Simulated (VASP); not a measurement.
# Ga2Pt (Fm-3m) in VASP: further runs, part 2 of 2

VASP 6.6.1.

## 3. Relaxation of cell and atoms, PBEsol, target pressure 40 GPa, at which the enthalpy is minimised

This run uses another cell than the first one, of 14.25 Å³/atom, 0.995 times its volume.

INCAR reads:

```
  PREC = Accurate
  ENCUT = 600
  EDIFF = 1E-6
  ISMEAR = 0
  SIGMA = 0.1
  LREAL = False
  LASPH = True
  NELM = 100
  ALGO = Normal
  ISIF = 3
  LWAVE = False
  LCHARG = False
  GGA = PS
  IBRION = 2
  NSW = 70
  EDIFFG = -0.008
  PSTRESS = 400.0
```

KPOINTS reads:

```
regular mesh
0
Gamma
  14 14 14
```

POSCAR reads:

```
Ga2Pt
1.0
    0.0000000000      2.7754683250      2.7754683250
    2.7754683250      0.0000000000      2.7754683250
    2.7754683250      2.7754683250      0.0000000000
Ga Pt
2 1
Direct
    0.2500000000      0.2500000000      0.2500000000
    0.7500000000      0.7500000000      0.7500000000
    0.0000000000      0.0000000000      0.0000000000
```

Potentials or basis: VASP PAW PBE potentials, release 64 (Ga_d, Pt).

On the command line:

```sh
> cat potpaw_PBE.64/Ga_d/POTCAR potpaw_PBE.64/Pt/POTCAR > POTCAR
> mpirun -np 1 vasp_std > vasp.out
```

Wall time 91 s (1 thread of Intel Xeon 6975P-C (Granite Rapids), shared host); peak memory 0.26 GiB.

It converged, with:

```
Free energy                                            : -14.4792 eV
Relaxed volume                                         : 14.35 Å³/atom
Relaxed cell                                           : a = 3.934 Å, b = 3.934 Å, c = 3.934 Å, α = 60.00°, β = 60.00°, γ = 60.00°
Space group after relaxing (to 0.05 Å)                 : Fm-3m (No. 225)
Energy change on relaxing (the enthalpy is what falls) : -24.2 meV/atom
Ionic steps                                            : 3
Pressure after relaxing                                : 40.0 GPa
Band gap on the k mesh                                 : zero (band 18 reaches 15.43 eV, above the bottom of band 19 at 7.05 eV)
```

Step by step:
| step | energy change (eV) | largest force (eV/Å) | pressure (GPa) | volume (Å³) |
| --- | --- | --- | --- | --- |
| 1 | 0.0000 | 0.0000 | 42.05 | 42.76 |
| 2 | -0.2703 | 0.0000 | 34.06 | 43.90 |
| 3 | -0.0726 | 0.0000 | 40.00 | 43.04 |

Final structure:
```xyz
3
Lattice="0.0000 2.7816 2.7816 2.7816 0.0000 2.7816 2.7816 2.7816 0.0000" Properties=species:S:1:pos:R:3 pbc="T T T"
Ga    1.3908    1.3908    1.3908
Ga    4.1724    4.1724    4.1724
Pt    0.0000    0.0000    0.0000
```

Levels at points of the mesh, in eV from the Fermi level:
| k point | band 15 | band 16 | band 17 | band 18 | band 19 | band 20 | band 21 | band 22 |
| --- | --- | --- | --- | --- | --- | --- | --- | --- |
| (0.00, 0.00, 0.00) | -4.04 | -4.04 | 1.12 | 5.88 | 5.88 | 5.88 | 6.19 | 6.19 |
| (0.50, 0.00, 0.00) | -3.99 | -3.92 | -3.92 | 1.25 | 1.25 | 3.19 | 5.80 | 6.24 |
| (0.50, 0.50, 0.00) | -4.25 | -3.87 | -3.30 | -2.50 | -2.50 | 3.11 | 4.54 | 11.86 |

Caveat: the cell is relaxed towards a set pressure, so the enthalpy falls and the energy may rise; the PAW data sets were made with another functional, which shifts forces and pressure a little; spin-orbit coupling is left out, which moves the levels of the heavy elements. Zero-point motion and thermal expansion aren't in these numbers.

## 4. Single point, PBEsol

This run uses another cell than the first one, of 15.44 Å³/atom, 1.078 times its volume.

INCAR reads:

```
SYSTEM = Ga2Pt
ALGO = Fast
EDIFF = 1E-7
ENCUT = 520
GGA = PS
ISIF = 2
ISMEAR = 0
LASPH = .True.
LCHARG = .False.
LREAL = .False.
LWAVE = .False.
NBANDS = 25
NELM = 60
PREC = Accurate
SIGMA = 0.1
```

KPOINTS reads:

```
k-points
0
Gamma
  12 12 12
  0 0 0
```

POSCAR reads:

```
Ga2Pt
1.0
    0.0000000000      2.8504764775      2.8504764775
    2.8504764775      0.0000000000      2.8504764775
    2.8504764775      2.8504764775      0.0000000000
Ga Pt
2 1
Direct
    0.2500000000      0.2500000000      0.2500000000
    0.7500000000      0.7500000000      0.7500000000
    0.0000000000      0.0000000000      0.0000000000
```

On the command line:

```sh
> cat potpaw_PBE.64/Ga_d/POTCAR potpaw_PBE.64/Pt/POTCAR > POTCAR
> mpirun -np 1 vasp_std > vasp.out
```

Wall time 2.8 min (1 thread of Oxide Virtual Turin-like, shared host); peak memory 0.19 GiB.

It converged, with:

```
Free energy            : -15.0900 eV
Pressure               : 20.2 GPa
Band gap on the k mesh : zero (band 18 reaches 14.12 eV, above the bottom of band 19 at 6.28 eV)
```

Levels at points of the mesh, in eV from the Fermi level:
```
           k point  band 14  band 15  band 16  band 17  band 18  band 19  band 20  band 21  band 22  band 23
(0.00, 0.00, 0.00)    -5.74    -3.74    -3.74     0.71     5.61     5.61     5.61     5.77     5.77     5.78
(0.50, 0.00, 0.00)    -5.19    -3.76    -3.62    -3.62     1.25     1.25     3.12     5.07     5.89     5.89
(0.50, 0.50, 0.00)    -3.96    -3.96    -3.55    -3.13    -2.23    -2.23     2.60     4.39    11.44    11.44
```

Caveat: the PAW data sets were made with another functional, which shifts forces and pressure a little; spin-orbit coupling is left out, which moves the levels of the heavy elements.

## 5. Single point, PBEsol

This run uses another cell than the first one, of 17.04 Å³/atom, 1.189 times its volume.

INCAR reads:

```
PREC     = Accurate       # precision mode
ENCUT    = 520            # plane-wave cutoff, eV
EDIFF    = 1E-6           # SCF threshold, eV
ISMEAR   = 0              # smearing method
SIGMA    = 0.1            # smearing width, eV
LREAL    = False          # projectors in reciprocal space
LASPH    = True           # aspherical terms in the spheres
NELM     = 80             # most SCF steps
ALGO     = Fast           # electronic algorithm
ISIF     = 2              # what is computed and relaxed
LWAVE    = False          # write WAVECAR
LCHARG   = False          # write CHGCAR
GGA      = PS             # functional
NBANDS   = 25             # bands
```

KPOINTS reads:

```
Automatic mesh
0
Gamma
  12 12 12
```

POSCAR reads:

```
Ga2Pt
1.0
    0.0000000000      2.9454173396      2.9454173396
    2.9454173396      0.0000000000      2.9454173396
    2.9454173396      2.9454173396      0.0000000000
Ga Pt
2 1
Direct
    0.2500000000      0.2500000000      0.2500000000
    0.7500000000      0.7500000000      0.7500000000
    0.0000000000      0.0000000000      0.0000000000
```

On the command line:

```sh
> cat potpaw_PBE.64/Ga_d/POTCAR potpaw_PBE.64/Pt/POTCAR > POTCAR
> mpirun -np 1 vasp_std > vasp.out
```

It took 2.2 min on 1 thread of Oxide Virtual Turin-like, shared host; peak memory 0.21 GiB.

The run converged. Its results:

```
Free energy            : -15.3984 eV
Pressure               : 2.1 GPa
Band gap on the k mesh : zero (band 18 reaches 12.47 eV, above the bottom of band 19 at 5.34 eV)
```

Levels at points of the mesh, in eV from the Fermi level:
```
           k point  band 16  band 17  band 18  band 19  band 20  band 21
(0.00, 0.00, 0.00)    -3.37     0.17     5.22     5.22     5.22     5.26
(0.50, 0.00, 0.00)    -3.27    -3.27     1.25     1.25     2.98     4.17
(0.50, 0.50, 0.00)    -3.18    -2.92    -1.91    -1.91     1.97     4.19
```

Caveat: the PAW data sets were made with another functional, which shifts forces and pressure a little; spin-orbit coupling is left out, which moves the levels of the heavy elements.

## 6. Single point, PBEsol

This run uses another cell than the first one, of 17.56 Å³/atom, 1.225 times its volume.

INCAR reads:

```
SYSTEM = Ga2Pt
PREC = Accurate
ENCUT = 520
EDIFF = 1E-7
ISMEAR = 0
SIGMA = 0.1
LREAL = .False.
LASPH = .True.
NELM = 60
ALGO = Normal
ISIF = 2
LWAVE = .False.
LCHARG = .False.
GGA = PS
NBANDS = 25
```

KPOINTS reads:

```
regular mesh
0
Gamma
  12 12 12
  0 0 0
```

POSCAR reads:

```
Ga2Pt
1.0
    0.0000000000      2.9753059087      2.9753059087
    2.9753059087      0.0000000000      2.9753059087
    2.9753059087      2.9753059087      0.0000000000
Ga Pt
2 1
Direct
    0.2500000000      0.2500000000      0.2500000000
    0.7500000000      0.7500000000      0.7500000000
    0.0000000000      0.0000000000      0.0000000000
```

Potentials or basis: VASP PAW PBE potentials, release 64 (Ga_d, Pt).

On the command line:

```sh
> cat potpaw_PBE.64/Ga_d/POTCAR potpaw_PBE.64/Pt/POTCAR > POTCAR
> mpirun -np 1 vasp_std > vasp.out
```

It took 2.1 min on 1 thread of Oxide Virtual Turin-like, shared host; peak memory 0.2 GiB.

Results (log left out):

| Item | Value |
| --- | --- |
| Free energy | -15.3989 eV |
| Pressure | -1.9 GPa |
| Band gap on the k mesh | zero (band 18 reaches 12.00 eV, above the bottom of band 19 at 5.07 eV) |

Levels at points of the mesh, in eV from the Fermi level:
```
           k point  band 16  band 17  band 18  band 19  band 20  band 21
(0.00, 0.00, 0.00)    -3.25     0.02     5.12     5.12     5.12     5.12
(0.50, 0.00, 0.00)    -3.15    -3.15     1.26     1.26     2.94     3.93
(0.50, 0.50, 0.00)    -3.06    -2.83    -1.80    -1.80     1.81     4.14
```

Caveat: the PAW data sets were made with another functional, which shifts forces and pressure a little; spin-orbit coupling is left out, which moves the levels of the heavy elements.

## 7. The runs side by side

| task | cell | k mesh | cutoff (eV) | gap on the mesh (eV) | pressure (GPa) |
| --- | --- | --- | --- | --- | --- |
| single point | a = 3.932 Å, angles 60.0°, 3 atoms | 14 × 14 × 14 | 520 | none | 40.4 |
| relaxation of cell and atoms | relaxed to 40 GPa from a = 3.925 Å, angles 60.0°, 3 atoms | 14 × 14 × 14 | 600 | none | 40.0 |
| single point | a = 4.031 Å, angles 60.0°, 3 atoms | 12 × 12 × 12 | 520 | none | 20.2 |
| single point | a = 4.165 Å, angles 60.0°, 3 atoms | 12 × 12 × 12 | 520 | none | 2.1 |
| single point | a = 4.208 Å, angles 60.0°, 3 atoms | 12 × 12 × 12 | 520 | none | -1.9 |

Alike in all rows: level PBEsol; potentials or basis VASP PAW PBE potentials, release 64 (Ga_d, Pt); no spin polarisation; smearing gaussian 0.1 eV.

Caveats: the PAW data sets were made with another functional, which shifts forces and pressure a little; spin-orbit coupling is left out, which moves the levels of the heavy elements; the cell is relaxed towards a set pressure, so the enthalpy falls and the energy may rise (some runs).

Absolute energies hang on the potentials; compare differences alone.
